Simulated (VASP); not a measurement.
TmIn:

```
Tm In
1.0
     3.73900    0.00000    0.00000
     0.00000    3.73900    0.00000
     0.00000    0.00000    3.73900
Tm In
1 1
Direct
  0.50000 0.50000 0.50000
  0.00000 0.00000 0.00000
```

| Property | Result |
| --- | --- |
| Program | VASP 6.6.1 |
| Task | relaxation of cell and atoms |
| Functional | rSCAN |
| Potentials or basis | VASP PAW PBE potentials, release 64 (Tm, In_d) |
| Cutoff | 600 eV |
| k mesh | 7 × 7 × 7 |
| Occupations | methfessel-paxton, width 0.1 eV |
| Spin | collinear spin, ferromagnetic start |
| Starting moments | [2.0, 0.0] μB |

At the start: pressure 1.5 GPa; volume 26.14 Å³/atom.

Q: How do energy, volume and symmetry change on relaxing?

A: Over 3 steps the energy falls by 2.4 meV/atom and the volume is 26.72 Å³/atom (+2.2 %); space group Pm-3m (No. 221, to 0.05 Å); moment 1.44 μB per cell.

Step by step:
```tsv
step	energy change (eV)	largest force (eV/Å)	pressure (GPa)	volume (Å³)
1	0.0000	0.0000	1.50	52.27
2	-0.0038	0.0000	-0.47	54.15
3	-0.0047	0.0000	0.06	53.44
```

Final structure:
```xyz
2
Lattice="3.7667 0.0000 0.0000 0.0000 3.7667 0.0000 0.0000 0.0000 3.7667" Properties=species:S:1:pos:R:3 pbc="T T T"
Tm    1.8834    1.8834    1.8834
In    0.0000    0.0000    0.0000
```

Caveat: the magnetic or orbital state may not be the lowest; the PAW data sets were made with another functional, which shifts forces and pressure a little; without U or exact exchange the f levels are misplaced, which can shift volumes.

Time and hardware: the rSCAN cell relaxation behind this (2 atoms in its input) needed 25 min on one MPI rank of AMD EPYC 9R45 (Zen 5). The command was `mpirun -np 1 vasp_std > vasp.out`. The host was shared with other jobs.
